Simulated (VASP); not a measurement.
# Li2Cr2O7 (C2/c) in VASP: electric field gradients with r2SCAN

Aim: the electric field gradients of Li2Cr2O7 with r2SCAN.

Everything below comes from runs of VASP 6.6.1. Logs are shortened: lines on timing, memory, paths and dates and some standing lists are left out, and cuts for length are marked.

## Step 1: The cell of the first run

Symmetry: C2/c, No. 15, monoclinic system. Conventional cell: a = 7.395 Å, b = 8.199 Å, c = 9.956 Å, α = 90.00°, β = 111.63°, γ = 90.00°. Li (site symmetry 1) has 5 O at 1.98 to 2.11 Å within 2.6 Å. Within 2.1 Å of Cr (site symmetry 1) lie 4 O at 1.61 to 1.75 Å. O (site symmetry 1) has 1 Cr at 1.61 Å and 1 Li at 1.98 Å within 2.1 Å. Within 2.2 Å of O (site symmetry 1) lie 1 Cr at 1.62 Å and 2 Li at 1.98 to 2.11 Å. O (site symmetry 1) has 1 Cr at 1.63 Å and 2 Li at 2.00 to 2.09 Å within 2.2 Å. Within 2.3 Å of O (site symmetry 2) lie 2 Cr at 1.75 Å.

## Step 2: Electric field gradients, r2SCAN

Contents of POSCAR:

```
Li2Cr2O7
1.0
    3.6973340336     -4.0996791900      0.0000000000
    3.6973340336      4.0996791900      0.0000000000
   -3.6690895110      0.0000000000      9.2550302248
Li Cr O
4 4 14
Direct
    0.3786419100      0.7278892700      0.4789717300
    0.2721107300      0.6213580900      0.0210282700
    0.7278892700      0.3786419100      0.9789717300
    0.6213580900      0.2721107300      0.5210282700
    0.1786671500      0.2123837600      0.2087844800
    0.2123837600      0.1786671500      0.7087844800
    0.7876162400      0.8213328500      0.2912155200
    0.8213328500      0.7876162400      0.7912155200
    0.2832611100      0.9827397500      0.1193319300
    0.0975523400      0.4030483200      0.1115463900
    0.3939434300      0.3647991900      0.3589299700
    0.9827397500      0.2832611100      0.6193319300
    0.9080449500      0.0919550500      0.2500000000
    0.4030483200      0.0975523400      0.6115463900
    0.3647991900      0.3939434300      0.8589299700
    0.6352008100      0.6060565700      0.1410700300
    0.5969516800      0.9024476600      0.3884536100
    0.0919550500      0.9080449500      0.7500000000
    0.0172602500      0.7167388900      0.3806680700
    0.6060565700      0.6352008100      0.6410700300
    0.9024476600      0.5969516800      0.8884536100
    0.7167388900      0.0172602500      0.8806680700
```

Contents of INCAR.step1:

```
SYSTEM = Li2Cr2O7
ALGO = Normal ; EDIFF = 1E-4
ENCUT = 520 ; GGA = PE
ISMEAR = -1 ; LASPH = .TRUE.
LCHARG = .FALSE. ; LREAL = Auto
LWAVE = .TRUE. ; NBANDS = 89
NELM = 100 ; PREC = Accurate
SIGMA = 0.02
```

Contents of INCAR.step2:

```
SYSTEM = Li2Cr2O7
ALGO = Normal ; EDIFF = 1E-8
ENCUT = 520 ; ISIF = 2
ISMEAR = -1 ; ISTART = 1
LASPH = .TRUE. ; LCHARG = .FALSE.
LEFG = .TRUE. ; LMIXTAU = .TRUE.
LREAL = Auto ; LWAVE = .FALSE.
METAGGA = R2SCAN ; NBANDS = 89
NELM = 100 ; PREC = Accurate
SIGMA = 0.02
```

Contents of KPOINTS:

```
k-points
0
G
  5 5 3
  0 0 0
```

Potentials or basis: VASP PAW PBE potentials, release 64 (Li_sv, Cr_pv, O).

Command:

```bash
$ cat potpaw_PBE.64/Li_sv/POTCAR potpaw_PBE.64/Cr_pv/POTCAR potpaw_PBE.64/O/POTCAR > POTCAR
$ cp INCAR.step1 INCAR
$ mpirun -np 1 vasp_std > vasp.out
$ cp INCAR.step2 INCAR
$ mpirun -np 1 vasp_std > vasp.out
```

OUTCAR:

```text
SYSTEM = Li2Cr2O7
   EDIFF = 1E-8
   ENCUT = 520
   ISIF = 2
   ISMEAR = -1
   ISTART = 1
   LASPH = .TRUE.
   LREAL = Auto
   METAGGA = R2SCAN
   NELM = 100
   PREC = Accurate

 ion  position               nearest neighbor table
   1  0.379  0.728  0.479-  17 1.98  19 1.98  20 2.00  11 2.09  14 2.11
   2  0.272  0.621  0.021-  10 1.98   9 1.98  15 2.00  16 2.09  21 2.11
   3  0.728  0.379  0.979-  21 1.98  22 1.98  16 2.00  15 2.09  10 2.11
   4  0.621  0.272  0.521-  14 1.98  12 1.98  11 2.00  20 2.09  17 2.11
   5  0.179  0.212  0.209-   9 1.61  10 1.62  11 1.63  13 1.75
   6  0.212  0.179  0.709-  12 1.61  14 1.62  15 1.63  18 1.75
   7  0.788  0.821  0.291-  19 1.61  17 1.62  16 1.63  13 1.75
   8  0.821  0.788  0.791-  22 1.61  21 1.62  20 1.63  18 1.75
   9  0.283  0.983  0.119-   5 1.61   2 1.98
  10  0.098  0.403  0.112-   5 1.62   2 1.98   3 2.11
  11  0.394  0.365  0.359-   5 1.63   4 2.00   1 2.09
  12  0.983  0.283  0.619-   6 1.61   4 1.98
  13  0.908  0.092  0.250-   5 1.75   7 1.75
  14  0.403  0.098  0.612-   6 1.62   4 1.98   1 2.11
  15  0.365  0.394  0.859-   6 1.63   2 2.00   3 2.09
  16  0.635  0.606  0.141-   7 1.63   3 2.00   2 2.09
  17  0.597  0.902  0.388-   7 1.62   1 1.98   4 2.11
  18  0.092  0.908  0.750-   6 1.75   8 1.75
  19  0.017  0.717  0.381-   7 1.61   1 1.98
  20  0.606  0.635  0.641-   8 1.63   1 2.00   4 2.09
  21  0.902  0.597  0.888-   8 1.62   3 1.98   2 2.11
  22  0.717  0.017  0.881-   8 1.61   3 1.98

  LATTYP: Found a base centered monoclinic cell.
 ALAT       =     7.3946680672
 B/A-ratio  =     1.1088203426
 C/A-ratio  =     1.3463474370
 COS(beta)  =    -0.3685381699

  Lattice vectors:

 A1 = (   3.6973340336,  -4.0996791900,   0.0000000000)
 A2 = (   3.6973340336,   4.0996791900,   0.0000000000)
 A3 = (  -3.6690895110,   0.0000000000,   9.2550302248)

Analysis of symmetry for initial positions (statically):
=====================================================================
 Subroutine PRICEL returns:
 Original cell was already a primitive cell.

 Routine SETGRP: Setting up the symmetry group for a
 base centered monoclinic supercell.

 Subroutine GETGRP returns: Found  4 space group operations
 (whereof  2 operations were pure point group operations)
 out of a pool of  4 trial point group operations.

The static configuration has the point symmetry S_2 .
 The point group associated with its full space group is C_2h.

Analysis of symmetry for dynamics (positions and initial velocities):
=====================================================================
 Subroutine PRICEL returns:
 Original cell was already a primitive cell.

 Routine SETGRP: Setting up the symmetry group for a
 base centered monoclinic supercell.

 Subroutine GETGRP returns: Found  4 space group operations
 (whereof  2 operations were pure point group operations)
 out of a pool of  4 trial point group operations.

The dynamic configuration has the point symmetry S_2 .
 The point group associated with its full space group is C_2h.

 Subroutine INISYM returns: Found  4 space group operations
 (whereof  2 operations are pure point group operations),
 and found     1 'primitive' translations

----------------------------------------------------------------------------------------

                                     Primitive cell

  volume of cell :     280.5733

  direct lattice vectors                    reciprocal lattice vectors
     3.697334034 -4.099679190  0.000000000     0.135232574 -0.121960762  0.053611972
     3.697334034  4.099679190  0.000000000     0.135232574  0.121960762  0.053611972
    -3.669089511  0.000000000  9.255030225     0.000000000  0.000000000  0.108049350

  length of vectors
     5.520656520  5.520656520  9.955792399     0.189832875  0.189832875  0.108049350
[... 122 lines left out ...]
   EDIFFG = 0.1E-06   stopping-criterion for IOM
   NSW    =      0    number of steps for IOM
   IBRION =     -1    ionic relax: 0-MD 1-quasi-New 2-CG
   NFREE  =      0    steps in history (QN), initial steepest desc. (CG)
   ISIF   =      2    stress and relaxation
   ISYM   =      2    0-nonsym 1-usesym 2-fastsym
   POTIM  = 0.5000    time-step for ionic-motion
   TEBEG  =    0.0;   TEEND  =   0.0 temperature during run
   PSTRESS=    0.0 pullay stress
   NELECT =     144.0000    total number of electrons
   NUPDOWN=      -1.0000    fix difference up-down
   EMIN   =  10.00;   EMAX   =-10.00  energy-range for DOS
   EFERMI =   0.00;   METHOD = LEGACY
   ISMEAR =    -1;   SIGMA  =   0.02  broadening in eV -4-tet -1-fermi 0-gaus
   EFERMI_NEDOS =   21; number of points for ismear=-14 and -15
   IALGO  =     38    algorithm
   IMIX   =      4    mixing-type and parameters
     AMIX     =   0.40;   BMIX     =  1.00
     AMIX_MAG =   1.60;   BMIX_MAG =  1.00
  volume/ion in A,a.u.               =      12.75        86.06
  Fermi-wavevector in a.u.,A,eV,Ry     =   1.310731  2.476922 23.375019  1.718015
  Thomas-Fermi vector in A             =   2.441241
   LORBIT       =      0    0 simple, 1 ext, 2 COOP (PROOUT), +10 PAW based schemes
   METAGGA = R2SCAN    functional components
   LHFCALC =     F    Hartree Fock is set to
   AEXX    =    0.0000 exact exchange contribution
   IVDW    =     0    specifies the selected vdW correction
   LEPSILON=     F    determine dielectric tensor
   LRPA    =     F    only Hartree local field effects (RPA)
 non-spin polarized calculation
  energy-cutoff  :      520.00
  volume of cell :      280.57
 maximum number of plane-waves:      7566
 NGX is ok and might be reduce to    42
   NGX = 21   NGY = 21   NGZ = 37

 number of electron     144.0000004 magnetization

 Free energy of the ion-electron system (eV)
  ---------------------------------------------------
  ext. energy  EPLUGINS =         0.00000000
  ---------------------------------------------------
  free energy    TOTEN  =      -196.84774567 eV

  energy without entropy =     -196.84774567  energy(sigma->0) =     -196.84774567

 E-fermi :  -0.2062     XC(G=0):  -9.6572

 val. band max:       -0.7626738196   @ k =   0.0000   0.0000   0.0000
 cond. band min:       1.8112629120   @ k =  -0.4000  -0.0000   0.3333
 fundamental gap:      2.5739367316
 Fermi energy:        -0.2061803064

 k-point     1 :       0.0000    0.0000    0.0000
  band No.  band energies     occupation
      1     -45.9139      2.00000
      2     -45.9139      2.00000
      3     -45.9134      2.00000
      4     -45.9134      2.00000
      5     -45.8727      2.00000
      6     -45.8719      2.00000
[... 2077 lines left out ...]
     83       2.6485      0.00000
     84       2.7305      0.00000
 [bands above 84 left out]

------------------------ aborting loop because EDIFF is reached ----------------------------------------

  FORCE on cell =-STRESS in cart. coord.  units (eV):
  Direction    XX          YY          ZZ          XY          YZ          ZX
  --------------------------------------------------------------------------------------
  -------------------------------------------------------------------------------------
  Total        0.3066462      0.3596048      0.4435508      0.0000000      0.0000000      0.0601466
  in kB        1.7510632      2.0534762      2.5328390      0.0000000      0.0000000      0.3434591
  external PRESSURE =       2.1124595 kB  Pullay stress =       0.0000000 kB

 VOLUME and BASIS-vectors are now :
 -----------------------------------------------------------------------------
  energy-cutoff  :      520.00
  volume of cell :      280.57
      direct lattice vectors                 reciprocal lattice vectors
     3.697334034 -4.099679190  0.000000000     0.135232574 -0.121960762  0.053611972
     3.697334034  4.099679190  0.000000000     0.135232574  0.121960762  0.053611972
    -3.669089511  0.000000000  9.255030225     0.000000000  0.000000000  0.108049350

 POSITION                                       TOTAL-FORCE (eV/Angst)
 -----------------------------------------------------------------------------------
      2.33383      1.43180      4.43290        -0.030611     -0.038108     -0.007266
      3.22630      1.43180      0.19462         0.030611     -0.038108      0.007266
      0.49928     -1.43180      9.06041        -0.030611      0.038108     -0.007266
      1.39175     -1.43180      4.82213         0.030611      0.038108      0.007266
      0.67980      0.13823      1.93231        -0.014036      0.001657      0.000013
     -1.15475     -0.13823      6.55982        -0.014036     -0.001657      0.000013
[... 14 lines left out ...]
      2.28396     -1.25244      8.22267        -0.001673     -0.001717     -0.002111
     -0.51741     -2.86764      8.15061         0.004221     -0.001393     -0.007571
 -----------------------------------------------------------------------------------
    total drift:                               -0.000000      0.000000     -0.000000

  FREE ENERGIE OF THE ION-ELECTRON SYSTEM (eV)
  ---------------------------------------------------
  free  energy   TOTEN  =      -196.8477456698 eV

  energy  without entropy=     -196.8477456698  energy(sigma->0) =     -196.84774567

 Electric field gradients (V/A^2)
---------------------------------------------------------------------
 ion       V_xx      V_yy      V_zz      V_xy      V_xz      V_yz
---------------------------------------------------------------------
   1       0.223    -0.080    -0.143    -0.082    -0.203    -0.000
   2       0.223    -0.080    -0.143     0.082    -0.203     0.000
   3       0.223    -0.080    -0.143     0.082    -0.203     0.000
   4       0.223    -0.080    -0.143    -0.082    -0.203    -0.000
   5      28.761    -6.134   -22.627   -18.440    -9.797     1.301
   6      28.761    -6.134   -22.627    18.440    -9.797    -1.301
[... 14 lines left out ...]
  21      -0.455    24.130   -23.675    -5.091    -9.854   -34.325
  22      26.711     2.168   -28.880     4.969     7.230    25.505
---------------------------------------------------------------------

 Electric field gradients after diagonalization (V/A^2)
 (convention: |V_zz| > |V_xx| > |V_yy|)
----------------------------------------------------------------------
 ion       V_xx      V_yy      V_zz     asymmetry (V_yy - V_xx)/ V_zz
----------------------------------------------------------------------
   1      -0.241    -0.086     0.327       0.474
   2      -0.241    -0.086     0.327       0.474
   3      -0.241    -0.086     0.327       0.474
   4      -0.241    -0.086     0.327       0.474
   5     -24.770   -13.420    38.190       0.297
   6     -24.770   -13.420    38.190       0.297
[... 14 lines left out ...]
  21      42.055     2.344   -44.400       0.894
  22      31.146    12.284   -43.430       0.434
----------------------------------------------------------------------

           NMR quadrupolar parameters

 Cq : quadrupolar parameter    Cq=e*Q*V_zz/h
 eta: asymmetry parameters     (V_yy - V_xx)/ V_zz
 Q  : nuclear electric quadrupole moment in mb (millibarn)
----------------------------------------------------------------------
 ion       Cq(MHz)       eta       Q (mb)
----------------------------------------------------------------------
   1       0.001       0.474       1.000
   2       0.001       0.474       1.000
   3       0.001       0.474       1.000
   4       0.001       0.474       1.000
   5       0.092       0.297       1.000
   6       0.092       0.297       1.000
[... 14 lines left out ...]
  21      -0.107       0.894       1.000
  22      -0.105       0.434       1.000
----------------------------------------------------------------------
```

It took 40 min on 1 thread of Intel Xeon 6975P-C (Granite Rapids), shared host; peak memory 0.64 GiB.

What came out:

```
Free energy                             : -196.8477 eV
Largest force                           : 0.049 eV/Å
Band gap on the k mesh                  : 2.57 eV (least direct gap 2.64 eV)
Largest electric field gradient by atom : Li +0.3; Cr +38.2; O -43.4, -44.4, -44.7, +62.9 (each value once) V/Å²
```

Forces in eV/Å, atoms in the order of the input:
```
Li  -0.031 -0.038 -0.007
Li   0.031 -0.038  0.007
Li  -0.031  0.038 -0.007
Li   0.031  0.038  0.007
Cr  -0.014  0.002  0.000
Cr  -0.014 -0.002  0.000
Cr   0.014  0.002  0.000
Cr   0.014 -0.002  0.000
O   -0.004  0.001  0.008
O    0.002  0.002  0.002
O   -0.006 -0.002 -0.007
O   -0.004 -0.001  0.008
O    0.000  0.004  0.000
O    0.002 -0.002  0.002
O   -0.006  0.002 -0.007
O    0.006 -0.002  0.007
O   -0.002  0.002 -0.002
O    0.000 -0.004  0.000
O    0.004  0.001 -0.008
O    0.006  0.002  0.007
O   -0.002 -0.002 -0.002
O    0.004 -0.001 -0.008
```

Electric field gradients, principal values (V/Å²):
| atom | least | middle | greatest (by size) |
| --- | --- | --- | --- |
| 1 Li | -0.086 | -0.241 | 0.327 |
| 2 Li | -0.086 | -0.241 | 0.327 |
| 3 Li | -0.086 | -0.241 | 0.327 |
| 4 Li | -0.086 | -0.241 | 0.327 |
| 5 Cr | -13.420 | -24.770 | 38.190 |
| 6 Cr | -13.420 | -24.770 | 38.190 |
| 7 Cr | -13.420 | -24.770 | 38.190 |
| 8 Cr | -13.420 | -24.770 | 38.190 |
| 9 O | 12.284 | 31.146 | -43.430 |
| 10 O | 2.344 | 42.055 | -44.400 |
| 11 O | 7.935 | 36.749 | -44.685 |
| 12 O | 12.284 | 31.146 | -43.430 |
| 13 O | -18.007 | -44.882 | 62.888 |
| 14 O | 2.344 | 42.055 | -44.400 |
| 15 O | 7.935 | 36.749 | -44.685 |
| 16 O | 7.935 | 36.749 | -44.685 |
| 17 O | 2.344 | 42.055 | -44.400 |
| 18 O | -18.007 | -44.882 | 62.888 |
| 19 O | 12.284 | 31.146 | -43.430 |
| 20 O | 7.935 | 36.749 | -44.685 |
| 21 O | 2.344 | 42.055 | -44.400 |
| 22 O | 12.284 | 31.146 | -43.430 |

Caveat: the cutoff is under 1.25 times the usual one of these potentials, so pressure, stress and relaxed cells hold a basis-set (Pulay) error; without QUAD_EFG the Cq values of the log hold for a quadrupole moment of 1 mb, not for the nuclei; the PAW data sets were made with another functional, which shifts forces and pressure a little; the run has no spin polarisation. Spin polarisation is off, so any magnetic state and its effect on volume and gap are missing.
